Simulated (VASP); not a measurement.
# TiIN (Pmmn) in VASP: a series of runs

Runs on TiIN. Level: PBE. Tasks: single point.

All numbers are computed with VASP 6.6.1; they aren't measurements. Logs are shortened: lines on timing, memory, paths and dates and some standing lists are left out, and cuts for length are marked.

## Step 1: The structure

The structure is orthorhombic, space group Pmmn (No. 59). The conventional cell has a = 3.515 Å, b = 3.941 Å, c = 8.955 Å, α = 90.00°, β = 90.00°, γ = 90.00°. Around N (site symmetry mm2) lie 4 Ti at 2.01 to 2.02 Å. Ti (site symmetry mm2) is surrounded by 4 N at 2.01 to 2.02 Å. Around I (site symmetry mm2) lie 2 Ti at 2.74 Å and 1 N at 3.09 Å.

## Step 2: Single point, PBE, collinear spin, typed start

Input file INCAR:

```
SYSTEM = TiIN
  ALGO = Fast
  EDIFF = 1E-6
  ENCUT = 520
  GGA = PE
  ISIF = 2
  ISMEAR = -1
  ISPIN = 2
  LASPH = .True.
  LCHARG = .False.
  LMAXMIX = 4
  LORBIT = 11
  LREAL = .False.
  LWAVE = .False.
  MAGMOM = 0 0 1 1 0 0
  NBANDS = 37
  NELM = 150
  PREC = Accurate
  SIGMA = 0.03
```

Input file KPOINTS:

```
k-points
0
Gamma
  6 5 3
  0 0 0
```

Input file POSCAR:

```
TiIN
1.0
    3.5150000000      0.0000000000      0.0000000000
    0.0000000000      3.9410000000      0.0000000000
    0.0000000000      0.0000000000      8.9550000000
N Ti I
2 2 2
Direct
    0.5000000000      0.5000000000      0.9700000000
    0.0000000000      0.0000000000      0.0300000000
    0.0000000000      0.5000000000      0.0800000000
    0.5000000000      0.0000000000      0.9200000000
    0.5000000000      0.5000000000      0.3150000000
    0.0000000000      0.0000000000      0.6850000000
```

Potentials or basis: VASP PAW PBE potentials, release 64 (N, Ti_sv, I).

Launch:

```bash
$ cat potpaw_PBE.64/N/POTCAR potpaw_PBE.64/Ti_sv/POTCAR potpaw_PBE.64/I/POTCAR > POTCAR
$ mpirun -np 1 vasp_std > vasp.out
```

OUTCAR:

```text
SYSTEM = TiIN
   EDIFF = 1E-6
   ENCUT = 520
   GGA = PE
   ISIF = 2
   ISMEAR = -1
   ISPIN = 2
   LASPH = .True.
   LORBIT = 11
   LREAL = .False.
   NELM = 150
   PREC = Accurate

 ion  position               nearest neighbor table
   1  0.500  0.500  0.970-   3 2.01   3 2.01   4 2.02   4 2.02
   2  0.000  0.000  0.030-   4 2.01   4 2.01   3 2.02   3 2.02
   3  0.000  0.500  0.080-   1 2.01   1 2.01   2 2.02   2 2.02   5 2.74   5 2.74
   4  0.500  0.000  0.920-   2 2.01   2 2.01   1 2.02   1 2.02   6 2.74   6 2.74
   5  0.500  0.500  0.315-   3 2.74   3 2.74
   6  0.000  0.000  0.685-   4 2.74   4 2.74

  LATTYP: Found a simple orthorhombic cell.
 ALAT       =     3.5150000000
 B/A-ratio  =     1.1211948791
 C/A-ratio  =     2.5476529161

  Lattice vectors:

 A1 = (   3.5150000000,   0.0000000000,   0.0000000000)
 A2 = (   0.0000000000,   3.9410000000,   0.0000000000)
 A3 = (   0.0000000000,   0.0000000000,   8.9550000000)

Analysis of symmetry for initial positions (statically):
=====================================================================
 Subroutine PRICEL returns:
 Original cell was already a primitive cell.

 Routine SETGRP: Setting up the symmetry group for a
 simple orthorhombic supercell.

 Subroutine GETGRP returns: Found  8 space group operations
 (whereof  4 operations were pure point group operations)
 out of a pool of  8 trial point group operations.

The static configuration has the point symmetry C_2v.
 The point group associated with its full space group is D_2h.

Analysis of symmetry for dynamics (positions and initial velocities):
=====================================================================
 Subroutine PRICEL returns:
 Original cell was already a primitive cell.

 Routine SETGRP: Setting up the symmetry group for a
 simple orthorhombic supercell.

 Subroutine GETGRP returns: Found  8 space group operations
 (whereof  4 operations were pure point group operations)
 out of a pool of  8 trial point group operations.

The dynamic configuration has the point symmetry C_2v.
 The point group associated with its full space group is D_2h.

Analysis of structural, dynamic, and magnetic symmetry:
=====================================================================
 Subroutine PRICEL returns:
 Original cell was already a primitive cell.

 Routine SETGRP: Setting up the symmetry group for a
 simple orthorhombic supercell.

 Subroutine GETGRP returns: Found  8 space group operations
 (whereof  4 operations were pure point group operations)
 out of a pool of  8 trial point group operations.

The overall configuration has the point symmetry C_2v.
 The point group associated with its full space group is D_2h.

 Subroutine INISYM returns: Found  8 space group operations
 (whereof  4 operations are pure point group operations),
 and found     1 'primitive' translations

----------------------------------------------------------------------------------------

                                     Primitive cell

  volume of cell :     124.0502

  direct lattice vectors                    reciprocal lattice vectors
     3.515000000  0.000000000  0.000000000     0.284495021  0.000000000  0.000000000
     0.000000000  3.941000000  0.000000000     0.000000000  0.253742705  0.000000000
     0.000000000  0.000000000  8.955000000     0.000000000  0.000000000  0.111669458

  length of vectors
     3.515000000  3.941000000  8.955000000     0.284495021  0.253742705  0.111669458

  position of ions in fractional coordinates (direct lattice)
     0.500000000  0.500000000  0.970000000
     0.000000000  0.000000000  0.030000000
     0.000000000  0.500000000  0.080000000
     0.500000000  0.000000000  0.920000000
     0.500000000  0.500000000  0.315000000
     0.000000000  0.000000000  0.685000000

  ion indices of the primitive-cell ions
   primitive index   ion index
                 1           1
                 2           2
                 3           3
                 4           4
                 5           5
                 6           6

----------------------------------------------------------------------------------------

 KPOINTS: k-points

Automatic generation of k-mesh.
 Grid dimensions read from file:
 generate k-points for:    6    5    3

 Generating k-lattice:

  Cartesian coordinates                     Fractional coordinates (reciprocal lattice)
     0.047415837  0.000000000  0.000000000     0.166666667  0.000000000  0.000000000
     0.000000000  0.050748541  0.000000000     0.000000000  0.200000000  0.000000000
     0.000000000  0.000000000  0.037223153     0.000000000  0.000000000  0.333333333

  Length of vectors
     0.047415837  0.050748541  0.037223153

  Shift w.r.t. Gamma in fractional coordinates (k-lattice)
     0.000000000  0.000000000  0.000000000

 Subroutine IBZKPT returns following result:
 ===========================================

 Found     24 irreducible k-points:

 Following reciprocal coordinates:
            Coordinates               Weight
  0.000000  0.000000  0.000000      1.000000
  0.166667  0.000000  0.000000      2.000000
  0.333333  0.000000  0.000000      2.000000
  0.500000  0.000000  0.000000      1.000000
  0.000000  0.200000  0.000000      2.000000
  0.166667  0.200000  0.000000      4.000000
[... 16 lines left out ...]
  0.333333  0.400000  0.333333      8.000000
  0.500000  0.400000  0.333333      4.000000
   k-points           NKPTS =     24   k-points in BZ     NKDIM =     24   number of bands    NBANDS=     37
   number of dos      NEDOS =    301   number of ions     NIONS =      6
   total plane-waves  NPLWV =  58800
   dimension x,y,z NGX =    28 NGY =   30 NGZ =   70
   dimension x,y,z NGXF=    56 NGYF=   60 NGZF=  140
   ions per type =               2   2   2
   NGX,Y,Z   is equivalent  to a cutoff of  13.24, 12.66, 13.00 a.u.
   NGXF,Y,Z  is equivalent  to a cutoff of  26.49, 25.31, 25.99 a.u.
 SYSTEM =  TiIN
   PREC   = accura    normal or accurate (medium, high low for compatibility)
   ISTART =      0    job   : 0-new  1-cont  2-samecut
   ICHARG =      2    charge: 1-file 2-atom 10-const
   ISPIN  =      2    spin polarized calculation?
   LNONCOLLINEAR =      F non collinear calculations
   LSORBIT =      F    spin-orbit coupling
   LASPH  =      T    aspherical Exc in radial PAW
   ENCUT  =  520.0 eV  38.22 Ry    6.18 a.u.   6.54  7.33 16.65*2*pi/ulx,y,z
   NELM   =    150;   NELMIN=  2; NELMDL= -5     # of ELM steps
   EDIFF  = 0.1E-05   stopping-criterion for ELM
   LREAL  =      F    real-space projection
   EDIFFG = 0.1E-04   stopping-criterion for IOM
   NSW    =      0    number of steps for IOM
   IBRION =     -1    ionic relax: 0-MD 1-quasi-New 2-CG
   NFREE  =      0    steps in history (QN), initial steepest desc. (CG)
   ISIF   =      2    stress and relaxation
   ISYM   =      2    0-nonsym 1-usesym 2-fastsym
   POTIM  = 0.5000    time-step for ionic-motion
   TEBEG  =    0.0;   TEEND  =   0.0 temperature during run
   PSTRESS=    0.0 pullay stress
   NELECT =      48.0000    total number of electrons
   NUPDOWN=      -1.0000    fix difference up-down
   EMIN   =  10.00;   EMAX   =-10.00  energy-range for DOS
   EFERMI =   0.00;   METHOD = LEGACY
   ISMEAR =    -1;   SIGMA  =   0.03  broadening in eV -4-tet -1-fermi 0-gaus
   EFERMI_NEDOS =   21; number of points for ismear=-14 and -15
   IALGO  =     68    algorithm
   IMIX   =      4    mixing-type and parameters
     AMIX     =   0.40;   BMIX     =  1.00
     AMIX_MAG =   1.60;   BMIX_MAG =  1.00
  volume/ion in A,a.u.               =      20.68       139.52
  Fermi-wavevector in a.u.,A,eV,Ry     =   1.192952  2.254351 19.362904  1.423133
  Thomas-Fermi vector in A             =   2.328977
   LORBIT       =     11    0 simple, 1 ext, 2 COOP (PROOUT), +10 PAW based schemes
   GGA     = PE    functional components
   LHFCALC =     F    Hartree Fock is set to
   AEXX    =    0.0000 exact exchange contribution
   IVDW    =     0    specifies the selected vdW correction
   LEPSILON=     F    determine dielectric tensor
   LRPA    =     F    only Hartree local field effects (RPA)
 spin polarized calculation
 RMM-DIIS sequential band-by-band and
  energy-cutoff  :      520.00
  volume of cell :      124.05
 maximum number of plane-waves:      3363
 NGX is ok and might be reduce to    28
   NGX = 13   NGY = 15   NGZ = 33

 number of electron      47.9999992 magnetization       0.0000061

 number of electron      47.9999992 magnetization      -0.0000007

 Free energy of the ion-electron system (eV)
  ---------------------------------------------------
  ext. energy  EPLUGINS =         0.00000000
  ---------------------------------------------------
  free energy    TOTEN  =       -42.22197228 eV

  energy without entropy =      -42.22070038  energy(sigma->0) =      -42.22133633

 E-fermi :   5.2988     XC(G=0):  -9.6151

 val. band max:        5.2835646884   @ k =   0.0000   0.0000   0.0000
 cond. band min:       5.3557633850   @ k =   0.0000   0.0000   0.0000
 fundamental gap:      0.0721986965
 Fermi energy:         5.2987732944

 spin component 1

 k-point     1 :       0.0000    0.0000    0.0000
  band No.  band energies     occupation
      1     -52.1906      1.00000
      2     -52.1259      1.00000
      3     -28.5413      1.00000
      4     -28.5237      1.00000
      5     -28.4287      1.00000
      6     -28.4255      1.00000
[... 28 lines left out ...]
     35      10.8554      0.00000
     36      10.9445      0.00000

 k-point     2 :       0.1667    0.0000    0.0000
  band No.  band energies     occupation
      1     -52.1850      1.00000
      2     -52.1290      1.00000
      3     -28.5431      1.00000
      4     -28.5071      1.00000
      5     -28.4816      1.00000
      6     -28.3900      1.00000
[... 28 lines left out ...]
     35      11.0529      0.00000
     36      11.1675      0.00000
[... 817 lines left out ...]
     35      11.3831      0.00000
     36      11.5951      0.00000

 k-point    24 :       0.5000    0.4000    0.3333
  band No.  band energies     occupation
      1     -52.1522      1.00000
      2     -52.1522      1.00000
      3     -28.5968      1.00000
      4     -28.5968      1.00000
      5     -28.4687      1.00000
      6     -28.4687      1.00000
[... 28 lines left out ...]
     35      10.7840      0.00000
     36      10.7852      0.00000
 Fermi energy:         5.2987732944

 spin component 2

 k-point     1 :       0.0000    0.0000    0.0000
  band No.  band energies     occupation
      1     -52.1906      1.00000
      2     -52.1259      1.00000
      3     -28.5413      1.00000
      4     -28.5237      1.00000
      5     -28.4287      1.00000
      6     -28.4255      1.00000
[... 28 lines left out ...]
     35      10.8524      0.00000
     36      10.9447      0.00000

 k-point     2 :       0.1667    0.0000    0.0000
  band No.  band energies     occupation
      1     -52.1850      1.00000
      2     -52.1289      1.00000
      3     -28.5431      1.00000
      4     -28.5071      1.00000
      5     -28.4816      1.00000
      6     -28.3900      1.00000
[... 28 lines left out ...]
     35      11.0529      0.00000
     36      11.1685      0.00000
[... 817 lines left out ...]
     35      11.3844      0.00000
     36      11.5926      0.00000

 k-point    24 :       0.5000    0.4000    0.3333
  band No.  band energies     occupation
      1     -52.1522      1.00000
      2     -52.1522      1.00000
      3     -28.5968      1.00000
      4     -28.5968      1.00000
      5     -28.4687      1.00000
      6     -28.4687      1.00000
[... 28 lines left out ...]
     35      10.7840      0.00000
     36      10.7845      0.00000
 [bands above 36 left out]

------------------------ aborting loop because EDIFF is reached ----------------------------------------

  FORCE on cell =-STRESS in cart. coord.  units (eV):
  Direction    XX          YY          ZZ          XY          YZ          ZX
  --------------------------------------------------------------------------------------
  -------------------------------------------------------------------------------------
  Total        3.5271567      0.9532779      4.7623834      0.0000000      0.0000000      0.0000000
  in kB       45.5552023     12.3121172     61.5088463      0.0000000      0.0000000      0.0000000
  external PRESSURE =      39.7920553 kB  Pullay stress =       0.0000000 kB

 VOLUME and BASIS-vectors are now :
 -----------------------------------------------------------------------------
  energy-cutoff  :      520.00
  volume of cell :      124.05
      direct lattice vectors                 reciprocal lattice vectors
     3.515000000  0.000000000  0.000000000     0.284495021  0.000000000  0.000000000
     0.000000000  3.941000000  0.000000000     0.000000000  0.253742705  0.000000000
     0.000000000  0.000000000  8.955000000     0.000000000  0.000000000  0.111669458

 POSITION                                       TOTAL-FORCE (eV/Angst)
 -----------------------------------------------------------------------------------
      1.75750      1.97050      8.68635         0.000000      0.000000     -0.438291
      0.00000      0.00000      0.26865         0.000000      0.000000      0.438291
      0.00000      1.97050      0.71640         0.000000      0.000000     -0.687124
      1.75750      0.00000      8.23860         0.000000      0.000000      0.687124
      1.75750      1.97050      2.82082         0.000000      0.000000      0.799872
      0.00000      0.00000      6.13418         0.000000      0.000000     -0.799872
 -----------------------------------------------------------------------------------
    total drift:                                0.000000      0.000000      0.000000

  FREE ENERGIE OF THE ION-ELECTRON SYSTEM (eV)
  ---------------------------------------------------
  free  energy   TOTEN  =       -42.2219722796 eV

  energy  without entropy=      -42.2207003834  energy(sigma->0) =      -42.22133633

 total charge

# of ion       s       p       d       tot
------------------------------------------
    1        1.272   2.473   0.000   3.745
    2        1.272   2.473   0.000   3.745
    3        2.204   6.229   1.880  10.313
    4        2.204   6.229   1.880  10.313
    5        1.516   2.816   0.024   4.357
    6        1.516   2.816   0.024   4.357
--------------------------------------------------
tot          9.984  23.038   3.807  36.830

 magnetization (x)

# of ion       s       p       d       tot
------------------------------------------
    1        0.000  -0.000   0.000  -0.000
    2        0.000  -0.000   0.000  -0.000
    3        0.000  -0.000   0.000   0.000
    4        0.000  -0.000   0.000   0.000
    5       -0.000  -0.000   0.000  -0.000
    6       -0.000  -0.000   0.000  -0.000
--------------------------------------------------
tot          0.000  -0.000   0.000  -0.000
```

Run time: 7.6 min. Hardware: 1 thread of Intel Xeon 6975P-C (Granite Rapids), shared host; peak memory 0.36 GiB.

What came out:

| Quantity | Value |
| --- | --- |
| Free energy | -42.2220 eV |
| Pressure | 4.0 GPa |
| Largest force | 0.800 eV/Å |
| Band gap on the k mesh | 0.07 eV, direct |
| Net moment | 0.00 μB per cell |
| Valence electrons inside the program's atomic spheres | N 3.75; Ti 10.31; I 4.36 |

Forces on the atoms (eV/Å):
```
N    0.000  0.000 -0.438
N    0.000  0.000  0.438
Ti   0.000  0.000 -0.687
Ti   0.000  0.000  0.687
I    0.000  0.000  0.800
I    0.000  0.000 -0.800
```

Levels at points of the mesh, in eV from the valence-band top:
Spin up:
```
           k point  band 20  band 21  band 22  band 23  band 24  band 25  band 26  band 27  band 28  band 29
(0.00, 0.00, 0.00)    -1.45    -1.37    -0.76    -0.51     0.00     0.07     1.72     2.06     2.11     2.64
(0.50, 0.00, 0.00)    -2.55    -1.65    -1.65    -0.42    -0.42     1.58     1.58     1.84     1.84     2.36
```
Spin down:
```
           k point  band 22  band 23  band 24  band 25  band 26  band 27
(0.00, 0.00, 0.00)    -0.76    -0.51     0.00     0.07     1.72     2.06
(0.50, 0.00, 0.00)    -1.65    -0.42    -0.42     1.58     1.58     1.84
```

Caveat: spin-orbit coupling is left out, which moves the levels of the heavy elements; an odd mesh through Γ misses points on the zone boundary, where band edges often lie; this functional lacks dispersion, which binds the layers, so the pressure and a relaxed spacing across them are unreliable.

## Step 3: Single point, PBE, collinear spin, typed start (parallel moments scaled by 1.5, plain SCF)

Input file INCAR:

```
SYSTEM = TiIN
PREC = Accurate
ENCUT = 520
EDIFF = 1E-6
ISMEAR = -1
SIGMA = 0.03
LREAL = .FALSE.
LASPH = .TRUE.
NELM = 150
ALGO = Normal
ISIF = 2
LWAVE = .FALSE.
LCHARG = .FALSE.
ISPIN = 2
MAGMOM = 0 0 1.5 1.5 0 0
LORBIT = 11
LMAXMIX = 4
GGA = PE
NBANDS = 37
```

Input file KPOINTS:

```
Automatic mesh
0
G
  6 5 3
  0 0 0
```

POSCAR is that of step 2.

Potentials or basis: VASP PAW PBE potentials, release 64 (N, Ti_sv, I).

Launch:

```bash
$ cat potpaw_PBE.64/N/POTCAR potpaw_PBE.64/Ti_sv/POTCAR potpaw_PBE.64/I/POTCAR > POTCAR
$ mpirun -np 1 vasp_std > vasp.out
```

It took 4.4 min on 1 thread of Intel Xeon 6975P-C (Granite Rapids), shared host; peak memory 0.35 GiB.

Results (log left out):

| Quantity | Value |
| --- | --- |
| Free energy | -42.2220 eV |
| Pressure | 4.0 GPa |
| Largest force | 0.800 eV/Å |
| Band gap on the k mesh | 0.07 eV, direct |
| Net moment | 0.00 μB per cell |
| Valence electrons inside the program's atomic spheres | N 3.75; Ti 10.31; I 4.36 |

Forces on the atoms (eV/Å):
```
N    0.000  0.000 -0.438
N    0.000  0.000  0.438
Ti   0.000  0.000 -0.688
Ti   0.000  0.000  0.688
I    0.000  0.000  0.800
I    0.000  0.000 -0.800
```

Stress tensor (GPa, compression positive):
```
4.56 0.00 0.00
0.00 1.23 0.00
0.00 0.00 6.16
```

Levels at points of the mesh, in eV from the valence-band top:
Spin up:
```csv
k point,band 22,band 23,band 24,band 25,band 26,band 27
"(0.00, 0.00, 0.00)",-0.76,-0.51,0.00,0.07,1.72,2.06
"(0.50, 0.00, 0.00)",-1.65,-0.42,-0.42,1.58,1.58,1.84
```
Spin down:
```csv
k point,band 21,band 22,band 23,band 24,band 25,band 26,band 27,band 28
"(0.00, 0.00, 0.00)",-1.37,-0.76,-0.51,0.00,0.07,1.72,2.06,2.11
"(0.50, 0.00, 0.00)",-1.65,-1.65,-0.42,-0.42,1.58,1.58,1.84,1.84
```

Caveat: spin-orbit coupling is left out, which moves the levels of the heavy elements; an odd mesh through Γ misses points on the zone boundary, where band edges often lie; this functional lacks dispersion, which binds the layers, so the pressure and a relaxed spacing across them are unreliable.

(Part 1 of 2 ends here.)
